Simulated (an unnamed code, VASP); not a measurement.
# ScF3 in two plane-wave programs

One calculation is typed for both programs; each brings its own data sets and cutoff. How far apart do they land?

Calculated with the unnamed code; plane waves, with VASP 6.6.1 beside it; single point at PBEsol.

**1. Set-up**

It takes space group Pm-3m (No. 221, cubic). The conventional cell has a = 4.012 Å, b = 4.012 Å, c = 4.012 Å, α = 90.00°, β = 90.00°, γ = 90.00°. Nearest to Sc lie 6 F at 2.01 Å. F has 2 Sc at 2.01 Å nearest. Farther neighbours and most contacts between anions are not listed.

As a file:

```
Sc F
1.0
     4.01245    0.00000    0.00000
     0.00000    4.01245    0.00000
     0.00000    0.00000    4.01245
Sc F
1 3
Cartesian
  0.0000 0.0000 0.0000
  0.0000 0.0000 2.0062
  0.0000 2.0062 0.0000
  2.0062 0.0000 0.0000
```

**2. VASP: single point, PBEsol**

A single point gives forces, pressure and levels at one fixed geometry, so differences don't come from the geometry; what else differs is listed under the comparison.

Lines of VASP's logs that name or quote its potential files are left out.

INCAR

```
SYSTEM = ScF3
PREC = Accurate
ENCUT = 520
EDIFF = 1E-05
NELM = 100
ISMEAR = 0
SIGMA = 0.05
LREAL = .FALSE.
ALGO = Normal
GGA = PS
NBANDS = 22
LORBIT = 11
LWAVE = .FALSE.
LCHARG = .FALSE.
KPAR = 4
```

POSCAR

```
ScF3
1.0
    4.0124500000      0.0000000000      0.0000000000
    0.0000000000      4.0124500000      0.0000000000
    0.0000000000      0.0000000000      4.0124500000
Sc F
1 3
Direct
    0.0000000000      0.0000000000      0.0000000000
    0.0000000000      0.0000000000      0.5000000000
    0.0000000000      0.5000000000      0.0000000000
    0.5000000000      0.0000000000      0.0000000000
```

KPOINTS

```
Automatic mesh
0
Gamma
6 6 6
0 0 0
```

Potentials, in the order of the species: Sc_sv and F (PBE family, release 64).

Command:

```console
$ mpirun -np 4 vasp_std
```

Numbers of over 12 decimals in the logs are rounded to 6 here.

The log of the run:

```text
[banner, memory and clock lines left out]
running    4 mpi-ranks, on    1 nodes
 distrk:  each k-point on    1 cores,    4 groups
 distr:  one band on    1 cores,    1 groups

 POSCAR found type information on POSCAR ScF
 POSCAR found :  2 types and       4 ions
|                                                                             |
|               ----> ADVICE to this user running VASP <----                  |
|                                                                             |
|     You enforced a specific xc type in the INCAR file but a different       |
|     [... a line on the potential file left out ...]
|     I HOPE YOU KNOW WHAT YOU ARE DOING!                                     |
|                                                                             |

 LDA part: xc-table for (Slater+PW92), standard interpolation
 POSCAR, INCAR and KPOINTS ok, starting setup
 FFT: planning ... GRIDC
 FFT: planning ... GRID_SOFT
 FFT: planning ... GRID
 WAVECAR not read
 entering main loop
       N       E                     dE             d eps       ncg     rms          rms(c)
DAV:   1     0.424339005824E+03    0.42434E+03   -0.15697E+04   888   0.149E+03
DAV:   2     0.133844937250E+02   -0.41095E+03   -0.38944E+03  1098   0.456E+02
DAV:   3    -0.311879373266E+02   -0.44572E+02   -0.43907E+02  1234   0.167E+02
DAV:   4    -0.324865564358E+02   -0.12986E+01   -0.12958E+01  1118   0.300E+01
DAV:   5    -0.325305148481E+02   -0.43958E-01   -0.43955E-01  1102   0.546E+00    0.163E+01
DAV:   6    -0.283398262493E+02    0.41907E+01   -0.14016E+01  1390   0.498E+01    0.732E+00
DAV:   7    -0.283262492060E+02    0.13577E-01   -0.12050E+00  1162   0.803E+00    0.423E+00
DAV:   8    -0.283150460551E+02    0.11203E-01   -0.40012E-01  1254   0.590E+00    0.104E+00
DAV:   9    -0.282999063057E+02    0.15140E-01   -0.41583E-02  1218   0.166E+00    0.326E-01
DAV:  10    -0.283017167538E+02   -0.18104E-02   -0.60045E-03  1038   0.119E+00    0.239E-01
DAV:  11    -0.283014025740E+02    0.31418E-03   -0.86598E-03  1220   0.116E+00    0.142E-01
DAV:  12    -0.283012104089E+02    0.19217E-03   -0.11901E-03  1144   0.571E-01    0.260E-02
DAV:  13    -0.283012128453E+02   -0.24364E-05   -0.50791E-05  1046   0.707E-02
   1 F= -.28301213E+02 E0= -.28301213E+02  d E =-.751311E-23
```

OUTCAR, selected parts (step 2):

```text
ion  position               nearest neighbor table
   1  0.000  0.000  0.000-   2 2.01   3 2.01   4 2.01   2 2.01   3 2.01   4 2.01
   2  0.000  0.000  0.500-   1 2.01   1 2.01
   3  0.000  0.500  0.000-   1 2.01   1 2.01
   4  0.500  0.000  0.000-   1 2.01   1 2.01

  LATTYP: Found a simple cubic cell.
 ALAT       =     4.0124500000

 Subroutine GETGRP returns: Found 48 space group operations
 (whereof 48 operations were pure point group operations)

The static configuration has the point symmetry O_h .

 Found     20 irreducible k-points:

   k-points           NKPTS =     20   k-points in BZ     NKDIM =     20   number of bands    NBANDS=     22

   dimension x,y,z NGX =    30 NGY =   30 NGZ =   30
   dimension x,y,z NGXF=    60 NGYF=   60 NGZF=   60

   ENCUT  =  520.0 eV  38.22 Ry    6.18 a.u.   7.46  7.46  7.46*2*pi/ulx,y,z

   NELECT =      32.0000    total number of electrons

 k-points in reciprocal lattice and weights: Automatic mesh
   0.00000000  0.00000000  0.00000000       0.005
   0.16666667  0.00000000  0.00000000       0.028
   0.33333333  0.00000000  0.00000000       0.028
   0.50000000  0.00000000  0.00000000       0.014
   0.16666667  0.16666667  0.00000000       0.056
   0.33333333  0.16666667  0.00000000       0.111
   0.50000000  0.16666667  0.00000000       0.056
   0.33333333  0.33333333  0.00000000       0.056
   0.50000000  0.33333333  0.00000000       0.056
[...]
0.50000000  0.50000000  0.33333333       0.028
   0.50000000  0.50000000  0.50000000       0.005

 average (electrostatic) potential at core
       1 -50.8355       2 -79.5076       3 -79.5076       4 -79.5076

 E-fermi :  -3.2353

 k-point     1 :       0.0000    0.0000    0.0000
  band No.  band energies     occupation
    ...
     12      -4.1549      2.00000
     13      -4.1549      2.00000
     14      -4.0999      2.00000
     15      -4.0999      2.00000
     16      -4.0999      2.00000
     17       2.6953      0.00000
     18       2.6953      0.00000
     19       2.6953      0.00000
     20       4.3388      0.00000
     21       4.3889      0.00000
    ...

 k-point     2 :       0.1667    0.0000    0.0000
  band No.  band energies     occupation
    ...
     12      -4.2713      2.00000
     13      -4.2713      2.00000
     14      -4.1855      2.00000
     15      -4.1154      2.00000
     16      -4.1154      2.00000
     17       2.7051      0.00000
     18       2.9219      0.00000
     19       2.9219      0.00000
     20       4.3959      0.00000
     21       4.6243      0.00000
    ...

 k-point     3 :       0.3333    0.0000    0.0000
  band No.  band energies     occupation
    ...
     12      -4.5523      2.00000
     13      -4.5523      2.00000
     14      -4.2457      2.00000
     15      -4.1138      2.00000
     16      -4.1138      2.00000
     17       2.7248      0.00000
     18       3.3719      0.00000
     19       3.3719      0.00000
     20       4.4096      0.00000
     21       5.2646      0.00000
    ...

  Total        0.4930482      0.4930482      0.4930482      0.0000000     -0.0000000      0.0000000
  in kB       12.2284403     12.2284403     12.2284403      0.0000000     -0.0000000      0.0000000
  external PRESSURE =      12.2284403 kB  Pullay stress =       0.0000000 kB

  energy-cutoff  :      520.00
  volume of cell :       64.60
      direct lattice vectors                 reciprocal lattice vectors
     4.012450000  0.000000000  0.000000000     0.249224289  0.000000000  0.000000000
     0.000000000  4.012450000  0.000000000     0.000000000  0.249224289  0.000000000
     0.000000000  0.000000000  4.012450000     0.000000000  0.000000000  0.249224289

 POSITION                                       TOTAL-FORCE (eV/Angst)
 -----------------------------------------------------------------------------------
      0.00000      0.00000      0.00000         0.000000      0.000000      0.000000
      0.00000      0.00000      2.00623         0.000000      0.000000      0.000000
      0.00000      2.00623      0.00000         0.000000      0.000000      0.000000
      2.00623      0.00000      0.00000         0.000000      0.000000      0.000000
 -----------------------------------------------------------------------------------
    total drift:                               -0.000000      0.000000      0.000000

  FREE ENERGIE OF THE ION-ELECTRON SYSTEM (eV)
  ---------------------------------------------------
  free  energy   TOTEN  =       -28.3012128453 eV

  energy  without entropy=      -28.3012128453  energy(sigma->0) =      -28.30121285

 total charge
# of ion       s       p       d       tot
------------------------------------------
    1        2.199   6.272   0.977   9.448
    2        1.735   4.383   0.000   6.118
    3        1.735   4.383   0.000   6.118
    4        1.735   4.383   0.000   6.118
--------------------------------------------------
tot          7.404  19.421   0.977  27.803

[... 3 further parts left out ...]
```

The run ends at a pressure of 1.22 GPa.

**3. The unnamed code: single point, PBEsol**

The unnamed code runs on its default PAW (the set named soft_2) files.

The same cell, functional, mesh and smearing now go to the unnamed code, which takes its cutoff from its data sets.

input.yaml

```yaml
crystal:
  lattice:
    - [4.01245, 0.0, 0.0]
    - [0.0, 4.01245, 0.0]
    - [0.0, 0.0, 4.01245]
  atoms:
    - { symbol: Sc, position: [0.0, 0.0, 0.0] }
    - { symbol: F, position: [0.0, 0.0, 0.5] }
    - { symbol: F, position: [0.0, 0.5, 0.0] }
    - { symbol: F, position: [0.5, 0.0, 0.0] }
hamiltonian:
  xc: pbesol
  pseudopotentials: { kind: paw }
kpoints:
  mp_grid: { grid: [6, 6, 6] }
scf:
  occupations: { method: gaussian, width: 0.05 }
  n_extra_bands: 5
output:
  forces: true
  stress: true
  eigenvalues: true
```

Command:

```console
$ dft run input.yaml --threads 2 --pin off --max-ram 4608MiB --backend cpu --events-out ev --progress --plain --runs-dir out
```

The log of the run:

```text
scf.n_extra_bands = 5 over 16 filled bands (N_el = 32.0): the run solves 21 bands
Engine: dft, x86_64-unknown-linux-gnu
Pseudopotentials: kind: paw
Pseudopotential: Sc, paw, valence charge 11, recommended cutoff 420 eV (normal), Sc.paw
Pseudopotential: F, paw, valence charge 7, recommended cutoff 420 eV (normal), F.paw
Functional definition: PBEsol
  exchange = pbesol_x
  correlation = pbesol_c
Crystal: 4 atoms, lattice volume = 64.599 Å³
Basis set: ecut = 420 eV, 1237 PW (Γ), exchange–correlation on 54×54×54 points (8 copies of the dense FFT grid, shifted against one another)
Bands: 21, of which v1, the nominal top of the filled ones, is band 16 counted from 1 (15 counted from 0)
Symmetry: 48 space group operations
Space group: Pm-3m (ITA 221), of the structure as read, at distance tolerance 4.0e-5 Å
k-points: 20 of 216
Non-local potential: Sc, projectors of the file, l = 0: 3, l = 1: 2, l = 2: 3, l = 3: 1
Non-local potential: F, projectors of the file, l = 0: 2, l = 1: 2, l = 2: 1
PAW form: soft (Blöchl's): semilocal exchange-correlation on the pseudo side does not see the compensation charge
PAW frozen core: Sc, regenerated for the run's functional, and the local potential with it (the file was generated under x = pbe(κ = 0.804, μ = 0.219515), c = pbe(β = 0.066725))
PAW frozen core: F, regenerated for the run's functional, and the local potential with it (the file was generated under x = pbe(κ = 0.804, μ = 0.219515), c = pbe(β = 0.066725))
PAW one-centre angular grid: Sc, 590 points (default); XC on 64 Gauss nodes
PAW one-centre angular grid: F, 110 points (default); XC on 64 Gauss nodes
Initial density: superposition of atomic densities (neutral atoms: chi_scale 0, normalization atom), corrected by the library's trained network
Initial wavefunctions: pseudopotential atomic-orbital guess
Functional: x = pbesol(κ = 0.804, μ = 0.123457), c = pbesol(β = 0.046)
SCF iter   1: F=—  HF=-4520.210946 eV  |F-HF|=—  |Δ(HF+E_count)|=         —  Δρ=1.27e-2  dr2=6.40e-2  ethr=1.77e-3  ⟨swp⟩=5.7  Hψ=1811  notcnv=0
preconditioner: auto → Resta (q_TF=auto, 2.427 Å⁻¹)  ε∞=3.1  [insulator: Δε(μ)=6.098 eV  Ē_g=17.533 eV  σ=0.050 eV  W_gap=1.00  n_scr=18 (ndim 8)  ℏωp=25.3 eV  f_vac=0.292  D(μ)=0.00/eV (n_scr^D=0)  ε∞_Penn≈3.1]
SCF iter   2: F=—  HF=-4520.194287 eV  |F-HF|=—  |Δ(HF+E_count)|=   1.67e-2  Δρ=3.15e-3  dr2=3.46e-3  ethr=2.00e-4  ⟨swp⟩=2.1  Hψ=844  notcnv=0  defer=20
SCF iter   3: F=—  HF=-4520.193400 eV  |F-HF|=—  |Δ(HF+E_count)|=   8.86e-4  Δρ=8.14e-4  dr2=2.67e-4  ethr=1.08e-5  ⟨swp⟩=2.0  Hψ=665  notcnv=0  defer=20
SCF iter   4: F=—  HF=-4520.193435 eV  |F-HF|=—  |Δ(HF+E_count)|=   3.49e-5  Δρ=1.70e-4  dr2=1.53e-5  ethr=8.34e-7  ⟨swp⟩=2.3  Hψ=624  notcnv=0  defer=20
SCF iter   5: F=—  HF=-4520.193302 eV  |F-HF|=—  |Δ(HF+E_count)|=   1.33e-4  Δρ=3.42e-5  dr2=4.48e-7  ethr=4.78e-8  ⟨swp⟩=2.0  Hψ=682  notcnv=0  defer=20
SCF iter   6: F=-4520.193303 eV  HF=-4520.193303 eV  |F-HF|=5.50e-8  |Δ(HF+E_count)|=   3.86e-7  Δρ=6.51e-6  dr2=5.62e-8  ethr=3.13e-10  ⟨swp⟩=7.7  Hψ=1873  notcnv=0
SCF 1 converged in 6 iterations: F = -4520.193303 eV  dr2 = 5.62e-8
  greatest PAW one-centre occupation: 0.998 electrons in one spin orbital (limit 2), on the Sc atom at site 0 (counted from 0), in its partial waves of l = 0
SCF converged after 6 iterations
Free energy (F): -4520.193303 eV
Harris-Foulkes:  -4520.193303 eV  (|F-HF|=5.50e-8)
Internal energy: -4520.193303 eV  (E = F + TS)
E sigma→0 (E₀):  -4520.193303 eV
Fermi energy:    2.851579 eV
--- Per-component energies (eV) ---
  E_band       = -389.976774
  E_kinetic    = 880.610034
  E_local      = -3369.797815  (includes V_loc(G=0)·N_el)
  E_nonlocal   = 299.326300
  E_hartree    = 1272.113496
  E_xc         = -340.140839
  E_vxc        = -433.894131  (∫ρ·V_xc dr)
  E_paw        = -1511.301066  (= ΣΔE_a)
  E_vpaw       = -310.442422  (= ΣTr[D̂ρ^β])
  E_aug_tail   = 0.006171  (compensation charges beyond the density's cutoff)
  E_ewald      = -1751.265938
  E_core_change = 0.256353  (= ΣΔE_core)
  E_smearing   = -0.000000  (= −TS)
  E_closure    = -0.000000  (closes the sum)
  Σ components = -4520.193303   (vs F -4520.193303, Δ=0.00e0)
--- Forces (eV/Å), atoms counted from 1 ---
  atom   1  Sc    -0.00000000     0.00000000    -0.00000000
  atom   2  F      0.00000000     0.00000000     0.00000000
  atom   3  F      0.00000000     0.00000000     0.00000000
  atom   4  F      0.00000000    -0.00000000    -0.00000000
  max |Σ_I F_I| component: 3.34e-29 eV/Å
--- Stress (GPa, compression-positive) ---
        0.580187       0.000000       0.000000
       -0.000000       0.580187       0.000000
       -0.000000       0.000000       0.580187
  P = ⅓ Tr σ = 0.5802 GPa (5.802 kbar)
--- Band table (eV; the first three rows and the last of 20) ---
  k-point 0: bands = [... 12 lower, -0.8751, -0.8240, -0.8240, -0.8240, 5.9989, 5.9989, 5.9989, 7.6433, ... 1 higher]
  k-point 1: bands = [... 12 lower, -0.9911, -0.9060, -0.8388, -0.8388, 6.0086, 6.2241, 6.2241, 7.6969, ... 1 higher]
  k-point 2: bands = [... 12 lower, -1.2688, -0.9650, -0.8365, -0.8365, 6.0282, 6.6722, 6.6722, 7.7103, ... 1 higher]
  k-point 19: bands = [... 12 lower, -2.5487, -0.2958, -0.2958, -0.2958, 7.6131, 7.6131, 7.6131, 10.5198, ... 1 higher]
```

Elapsed: 0.69 s, on 2 threads of Intel Xeon Platinum 8488C (Sapphire Rapids), shared host; peak memory 0.35 GiB.

The run ends at a pressure of 0.58 GPa.

**4. Comparison**

Known differences besides the PAW data sets themselves: the cutoff is 420 eV in the unnamed code and 520 eV in VASP; the unnamed code makes its cores anew for this functional, VASP keeps those of its PBE data sets; VASP leaves aspherical gradient terms in its spheres out (LASPH is not set), the unnamed code keeps them. Total energies have different zeros and are not compared.

Compared:

```tsv
quantity	unnamed code	VASP	difference
pressure (GPa)	0.58	1.22	-0.64
gap on the k mesh (eV)	6.295	6.272	+0.023
```

The unnamed code's pressure holds a Pulay correction of 0.58 GPa; VASP's holds none.

**5. What came out**

| Item | Value |
| --- | --- |
| difference in gap on the k mesh (single point, PBEsol) | 0.023 eV |
| difference in pressure (single point, PBEsol) | -0.64 GPa |

**Reading.** The difference in pressure is -0.64 GPa (single point, PBEsol), within the 1 GPa picked in this series as the mark of a large difference. Differences of this kind measure data sets and numerical settings, not the functional's error against experiment.

[Lines on the potential files, build, host, timing and source positions are cut from VASP's logs without a mark.]

[Logs are printed without paths, hosts, clocks, repeated set-up lines and the standing remarks that a program may print on its own settings, such as how far it seeks lower states.]

[Hosts, paths, dates, database ids (printed as entryN), source tags and the programs' standing remarks are cut or masked in the printed files.]
